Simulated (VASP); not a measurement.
# PtS2 (P-3m1) in VASP: single point with HSE06

Aim: the single point of PtS2 with HSE06.

Everything below comes from runs of VASP 6.6.1. Logs are shortened: lines on timing, memory, paths and dates and some standing lists are left out, and cuts for length are marked.

## 1. The cell of the first run

It takes space group P-3m1 (No. 164, trigonal). Conventional cell: a = 3.571 Å, b = 3.571 Å, c = 4.771 Å, α = 90.00°, β = 90.00°, γ = 120.00°. Within 3.1 Å of Pt (site symmetry -3m) lie 6 S at 2.33 Å. Within 3.1 Å of S (site symmetry 3m) lie 3 Pt at 2.33 Å and 3 S at 3.00 Å.

## 2. Single point, HSE06, collinear spin

Input file POSCAR:

```
PtS2
1.0
    7.1418453648      0.0000000000      0.0000000000
   -3.5709226824      6.1850195158      0.0000000000
    0.0000000000      0.0000000000      9.5411745400
Pt S
8 16
Direct
    0.0000000000      0.0000000000      0.0000680144
    0.0000000000      0.0000000000      0.4999303503
    0.0000003283      0.5000001641      0.0000679680
   -0.0000040796      0.4999979602      0.4999322487
    0.4999998359     -0.0000003283      0.0000679680
    0.5000020398      0.0000040796      0.4999322487
    0.4999998359      0.5000001641      0.0000679680
    0.5000020398      0.4999979602      0.4999322487
    0.3333360418      0.1666680209      0.3857644738
    0.1666671071      0.3333342142      0.1142341335
    0.3333334613      0.1666667307      0.8859025467
    0.1666680199      0.3333360399      0.6140953797
    0.3333333333      0.6666666667      0.3857720238
    0.1666671071      0.8333328929      0.1142341335
    0.3333333333      0.6666666667      0.8859025397
    0.1666680199      0.8333319801      0.6140953797
    0.8333319791      0.1666680209      0.3857644738
    0.6666666667      0.3333333333      0.1142339873
    0.8333332693      0.1666667307      0.8859025467
    0.6666666667      0.3333333333      0.6141028334
    0.8333319791      0.6666639582      0.3857644738
    0.6666657858      0.8333328929      0.1142341335
    0.8333332693      0.6666665387      0.8859025467
    0.6666639601      0.8333319801      0.6140953797
```

Input file INCAR.step1:

```
PREC     = Accurate       # precision mode
ENCUT    = 520            # plane-wave cutoff, eV
EDIFF    = 1E-5           # SCF threshold, eV
ISMEAR   = -1             # smearing method
SIGMA    = 0.01           # smearing width, eV
LREAL    = Auto         
LASPH    = True           # aspherical terms in the spheres
NELM     = 150            # most SCF steps
ALGO     = Normal         # electronic algorithm
ISIF     = 2              # what is computed and relaxed
LWAVE    = True           # write WAVECAR
LCHARG   = False          # write CHGCAR
ISPIN    = 2              # spin polarisation
MAGMOM   = 0 0 0 0 0 0 0 0 0 0 0 0 0 0 0 0 0 0 0 0.2 0 0 0 0 # initial moments
LORBIT   = 11             # projections on sites
LMAXMIX  = 4              # l up to which the mixer works
NBANDS   = 110            # bands
GGA      = PE             # functional
LUSENCCL = False
```

Input file INCAR.step2:

```
PREC     = Accurate       # precision mode
ENCUT    = 520            # plane-wave cutoff, eV
EDIFF    = 1E-6           # SCF threshold, eV
ISMEAR   = -1             # smearing method
SIGMA    = 0.01           # smearing width, eV
LREAL    = Auto         
LASPH    = True           # aspherical terms in the spheres
NELM     = 150            # most SCF steps
ALGO     = Normal         # electronic algorithm
ISIF     = 2              # what is computed and relaxed
LWAVE    = False          # write WAVECAR
LCHARG   = False          # write CHGCAR
ISPIN    = 2              # spin polarisation
MAGMOM   = 0 0 0 0 0 0 0 0 0 0 0 0 0 0 0 0 0 0 0 0.2 0 0 0 0 # initial moments
LORBIT   = 11             # projections on sites
LMAXMIX  = 4              # l up to which the mixer works
GGA      = PE             # functional
LHFCALC  = True           # exact exchange
HFSCREEN = 0.2079         # screening, 1/A
PRECFOCK = Fast         
NBANDS   = 110            # bands
ISTART   = 1            
LUSENCCL = False
```

Input file KPOINTS:

```
regular mesh
0
Gamma
  1 1 1
```

Potentials or basis: VASP PAW PBE potentials, release 64 (Pt, S).

The run is started by

```bash
$ cat potpaw_PBE.64/Pt/POTCAR potpaw_PBE.64/S/POTCAR > POTCAR
$ cp INCAR.step1 INCAR
$ mpirun -np 1 vasp_gam > vasp.out
$ cp INCAR.step2 INCAR
$ mpirun -np 1 vasp_gam > vasp.out
```

OUTCAR:

```text
PREC = Accurate
   ENCUT = 520
   EDIFF = 1E-6
   ISMEAR = -1
   LREAL = Auto
   LASPH = True
   NELM = 150
   ISIF = 2
   ISPIN = 2
   LORBIT = 11
   GGA = PE
   LHFCALC = True
   HFSCREEN = 0.2079
   PRECFOCK = Fast
   ISTART = 1

 ion  position               nearest neighbor table
   1  0.000  0.000  0.000-  23 2.33  11 2.33  19 2.33  10 2.33  14 2.33  22 2.33
   2  0.000  0.000  0.500-  16 2.33  12 2.33  24 2.33  21 2.33  17 2.33   9 2.33
   3  0.000  0.500  0.000-  15 2.33  10 2.33  14 2.33  19 2.33  23 2.33  18 2.33
   4  1.000  0.500  0.500-  17 2.33  21 2.33  12 2.33  16 2.33  13 2.33  20 2.33
   5  0.500  1.000  0.000-  15 2.33  22 2.33  14 2.33  19 2.33  11 2.33  18 2.33
   6  0.500  0.000  0.500-   9 2.33  17 2.33  24 2.33  16 2.33  13 2.33  20 2.33
   7  0.500  0.500  0.000-  15 2.33  22 2.33  10 2.33  11 2.33  23 2.33  18 2.33
   8  0.500  0.500  0.500-   9 2.33  21 2.33  24 2.33  12 2.33  13 2.33  20 2.33
   9  0.333  0.167  0.386-   8 2.33   6 2.33   2 2.33
  10  0.167  0.333  0.114-   3 2.33   7 2.33   1 2.33
  11  0.333  0.167  0.886-   7 2.33   5 2.33   1 2.33
  12  0.167  0.333  0.614-   4 2.33   8 2.33   2 2.33
  13  0.333  0.667  0.386-   6 2.33   4 2.33   8 2.33
  14  0.167  0.833  0.114-   3 2.33   5 2.33   1 2.33
[... 17 lines left out ...]
 A1 = (   7.1418453648,   0.0000000000,   0.0000000000)
 A2 = (  -3.5709226824,   6.1850195158,   0.0000000000)
 A3 = (   0.0000000000,   0.0000000000,   9.5411745400)

Analysis of symmetry for initial positions (statically):
=====================================================================
 Subroutine PRICEL returns following result:

  LATTYP: Found a hexagonal cell.
 ALAT       =     3.5709215104
 C/A-ratio  =     2.6719082209

  Lattice vectors:

 A1 = (   3.5709215104,   0.0000000000,   0.0000000000)
 A2 = (  -1.7854595825,   3.0925107729,   0.0000000000)
 A3 = (   0.0000000000,   0.0000000000,   9.5411745400)

   4 primitive cells build up your supercell.

 Routine SETGRP: Setting up the symmetry group for a
 hexagonal supercell.

 Subroutine GETGRP returns: Found 12 space group operations
 (whereof  6 operations were pure point group operations)
 out of a pool of 24 trial point group operations.

The static configuration has the point symmetry C_3v.
 The point group associated with its full space group is D_3d.

Analysis of symmetry for dynamics (positions and initial velocities):
=====================================================================
 Subroutine PRICEL returns following result:

  LATTYP: Found a hexagonal cell.
 ALAT       =     3.5709215104
 C/A-ratio  =     2.6719082209

  Lattice vectors:

 A1 = (   3.5709215104,   0.0000000000,   0.0000000000)
 A2 = (  -1.7854595825,   3.0925107729,   0.0000000000)
 A3 = (   0.0000000000,   0.0000000000,   9.5411745400)

   4 primitive cells build up your supercell.

 Routine SETGRP: Setting up the symmetry group for a
 hexagonal supercell.

 Subroutine GETGRP returns: Found 12 space group operations
 (whereof  6 operations were pure point group operations)
 out of a pool of 24 trial point group operations.

The dynamic configuration has the point symmetry C_3v.
 The point group associated with its full space group is D_3d.

Analysis of structural, dynamic, and magnetic symmetry:
=====================================================================
 Subroutine PRICEL returns:
 Original cell was already a primitive cell.

 Routine SETGRP: Setting up the symmetry group for a
 hexagonal supercell.

 Subroutine GETGRP returns: Found  6 space group operations
 (whereof  6 operations were pure point group operations)
 out of a pool of 24 trial point group operations.

The overall configuration has the point symmetry C_3v.

 Subroutine INISYM returns: Found  6 space group operations
 (whereof  6 operations are pure point group operations),
 and found     1 'primitive' translations

[... 106 lines left out ...]
   ISTART =      1    job   : 0-new  1-cont  2-samecut
   ICHARG =      0    charge: 1-file 2-atom 10-const
   ISPIN  =      2    spin polarized calculation?
   LNONCOLLINEAR =      F non collinear calculations
   LSORBIT =      F    spin-orbit coupling
   LASPH  =      T    aspherical Exc in radial PAW
   ENCUT  =  520.0 eV  38.22 Ry    6.18 a.u.  13.28 13.28 17.74*2*pi/ulx,y,z
   NELM   =    150;   NELMIN=  2; NELMDL=  0     # of ELM steps
   EDIFF  = 0.1E-05   stopping-criterion for ELM
   LREAL  =      T    real-space projection
   EDIFFG = 0.1E-04   stopping-criterion for IOM
   NSW    =      0    number of steps for IOM
   IBRION =     -1    ionic relax: 0-MD 1-quasi-New 2-CG
   NFREE  =      0    steps in history (QN), initial steepest desc. (CG)
   ISIF   =      2    stress and relaxation
   ISYM   =      3    0-nonsym 1-usesym 2-fastsym
   POTIM  = 0.5000    time-step for ionic-motion
   TEBEG  =    0.0;   TEEND  =   0.0 temperature during run
   PSTRESS=    0.0 pullay stress
   NELECT =     176.0000    total number of electrons
   NUPDOWN=      -1.0000    fix difference up-down
   EMIN   =  10.00;   EMAX   =-10.00  energy-range for DOS
   EFERMI =   0.00;   METHOD = LEGACY
   ISMEAR =    -1;   SIGMA  =   0.01  broadening in eV -4-tet -1-fermi 0-gaus
   EFERMI_NEDOS =   21; number of points for ismear=-14 and -15
   IALGO  =     38    algorithm
   IMIX   =      1    mixing-type and parameters
     AMIX     =   0.40;   BMIX     =  1.00
     AMIX_MAG =   1.60;   BMIX_MAG =  1.00
  volume/ion in A,a.u.               =      17.56       118.51
  Fermi-wavevector in a.u.,A,eV,Ry     =   1.223661  2.312385 20.372646  1.497347
  Thomas-Fermi vector in A             =   2.358764
   LORBIT       =     11    0 simple, 1 ext, 2 COOP (PROOUT), +10 PAW based schemes
   GGA     = PE    functional components
   LHFCALC =     T    Hartree Fock is set to
   PRECFOCK=fast      Normal, Fast or Accurate (Low or Medium for compatibility)
   ENCUT4O =  -1.0   cutoff for four orbital integrals eV
   NKREDX  =     1    reduce k-point grid by
   NKREDY  =     1    reduce k-point grid by
   NKREDZ  =     1    reduce k-point grid by
   AEXX    =    0.2500 exact exchange contribution
   HFSCREEN=    0.2079 screening length (either q_TF or 0.3 A-1)
   HFSCREENC=   0.2079 screening length for correlation (either q_TF or 0.3 A-1)
   ENCUTFOCK=  -1.0 apply spherical cutoff to Coloumb kernel
   IVDW    =     0    specifies the selected vdW correction
   LEPSILON=     F    determine dielectric tensor
   LRPA    =     F    only Hartree local field effects (RPA)
 spin polarized calculation
  energy-cutoff  :      520.00
  volume of cell :      421.46
 maximum number of plane-waves:      5661
 NGX is ok and might be reduce to    54
  NGX = 28; NGY = 28; NGZ = 40

 number of electron     176.0000016 magnetization       0.0000000

 number of electron     176.0000016 magnetization      -0.0000000

 Free energy of the ion-electron system (eV)
  ---------------------------------------------------
  ext. energy  EPLUGINS =         0.00000000
  ---------------------------------------------------
  free energy    TOTEN  =      -156.10919035 eV

  energy without entropy =     -156.10919035  energy(sigma->0) =     -156.10919035

 E-fermi :   7.0693     XC(G=0):  -8.9165

 val. band max:        6.8123765130   @ k =   0.0000   0.0000   0.0000
 cond. band min:       9.2004180442   @ k =   0.0000   0.0000   0.0000
 fundamental gap:      2.3880415312
 Fermi energy:         7.0692554610

 spin component 1

 k-point     1 :       0.0000    0.0000    0.0000
  band No.  band energies     occupation
      1     -10.6177      1.00000
      2     -10.1989      1.00000
      3      -8.4098      1.00000
      4      -8.4098      1.00000
      5      -8.4098      1.00000
      6      -8.2895      1.00000
[... 92 lines left out ...]
     99       9.9390      0.00000
    100      10.6242      0.00000
 Fermi energy:         7.0692554610

 spin component 2

 k-point     1 :       0.0000    0.0000    0.0000
  band No.  band energies     occupation
      1     -10.6177      1.00000
      2     -10.1989      1.00000
      3      -8.4098      1.00000
      4      -8.4098      1.00000
      5      -8.4098      1.00000
      6      -8.2895      1.00000
[... 92 lines left out ...]
     99       9.9390      0.00000
    100      10.6242      0.00000
 [bands above 100 left out]

------------------------ aborting loop because EDIFF is reached ----------------------------------------

  FORCE on cell =-STRESS in cart. coord.  units (eV):
  Direction    XX          YY          ZZ          XY          YZ          ZX
  --------------------------------------------------------------------------------------
  -------------------------------------------------------------------------------------
  Total        1.0684274      1.0684274     26.9598089      0.0000000      0.0000000      0.0000000
  in kB        4.0616474      4.0616474    102.4882397      0.0000000      0.0000000      0.0000000
  external PRESSURE =      36.8705115 kB  Pullay stress =       0.0000000 kB

 VOLUME and BASIS-vectors are now :
 -----------------------------------------------------------------------------
  energy-cutoff  :      520.00
  volume of cell :      421.46
      direct lattice vectors                 reciprocal lattice vectors
     7.141845365  0.000000000  0.000000000     0.140019834  0.080840489 -0.000000000
    -3.570922682  6.185019516  0.000000000     0.000000000  0.161680977  0.000000000
     0.000000000  0.000000000  9.541174540     0.000000000 -0.000000000  0.104808899

 POSITION                                       TOTAL-FORCE (eV/Angst)
 -----------------------------------------------------------------------------------
      0.00000      0.00000      0.00065         0.000000     -0.000000     -0.005250
      0.00000      0.00000      4.76992         0.000000     -0.000000      0.005229
     -1.78546      3.09251      0.00065        -0.000070     -0.000040     -0.005335
      5.35636      3.09250      4.76994         0.000570      0.000329      0.005463
      0.00000      6.18502      0.00065         0.000000      0.000080     -0.005335
      3.57092      0.00003      4.76994         0.000000     -0.000658      0.005463
[... 16 lines left out ...]
      3.57092      4.12335      8.45255         0.000000      0.000054      0.079428
      1.78545      5.15417      5.85919         0.000384      0.000222     -0.079210
 -----------------------------------------------------------------------------------
    total drift:                                0.000010      0.000004     -0.000028

  FREE ENERGIE OF THE ION-ELECTRON SYSTEM (eV)
  ---------------------------------------------------
  free  energy   TOTEN  =      -156.1091903505 eV

  energy  without entropy=     -156.1091903505  energy(sigma->0) =     -156.10919035

 total charge

# of ion       s       p       d       tot
------------------------------------------
    1        0.802   0.881   8.031   9.714
    2        0.802   0.881   8.031   9.714
    3        0.802   0.881   8.031   9.714
    4        0.802   0.881   8.031   9.714
    5        0.802   0.881   8.031   9.714
    6        0.802   0.881   8.031   9.714
[... 16 lines left out ...]
   23        1.356   2.324   0.000   3.680
   24        1.356   2.324   0.000   3.680
--------------------------------------------------
tot         28.115  44.234  64.244 136.593

 magnetization (x)

# of ion       s       p       d       tot
------------------------------------------
    1       -0.000  -0.000  -0.000  -0.000
    2        0.000   0.000   0.000   0.000
    3       -0.000  -0.000   0.000   0.000
    4       -0.000  -0.000  -0.000  -0.000
    5       -0.000  -0.000   0.000   0.000
    6       -0.000  -0.000  -0.000  -0.000
[... 16 lines left out ...]
   23        0.000   0.000   0.000   0.000
   24       -0.000  -0.000   0.000  -0.000
--------------------------------------------------
tot         -0.000  -0.000  -0.000  -0.000
```

It took 6 min on 1 × NVIDIA H100 80GB with 1 thread of AMD EPYC 7R13 (Zen 3), shared host; peak memory 1.4 GiB.

What came out:

```yaml
Free_energy: -156.1092 eV
Pressure: 3.7 GPa
Largest_force: 0.083 eV/Å
Net_moment: 0.00 μB per cell
Valence_electrons_inside_the_program's_atomic_spheres: Pt 9.71; S 3.68
```

Forces in eV/Å, atoms in the order of the input:
```
Pt   0.000  0.000 -0.005
Pt   0.000  0.000  0.005
Pt   0.000  0.000 -0.005
Pt   0.001  0.000  0.005
Pt   0.000  0.000 -0.005
Pt   0.000 -0.001  0.005
Pt   0.000  0.000 -0.005
Pt  -0.001  0.000  0.005
S    0.000  0.000  0.083
S    0.000  0.000 -0.083
S    0.000  0.000  0.079
S    0.000  0.000 -0.079
S    0.000  0.000  0.082
S    0.000  0.000 -0.083
S    0.000  0.000  0.079
S    0.000  0.000 -0.079
S    0.000  0.000  0.083
S    0.000  0.000 -0.083
S    0.000  0.000  0.079
S    0.000  0.000 -0.080
S    0.000  0.000  0.083
S    0.000  0.000 -0.083
S    0.000  0.000  0.079
S    0.000  0.000 -0.079
```

Caveat: the k points lie up to 1.02 Å⁻¹ apart, too coarse for converged energies, forces and pressures; the PAW data sets were made with another functional, which shifts forces and pressure a little; spin-orbit coupling is left out, which moves the levels of the heavy elements.
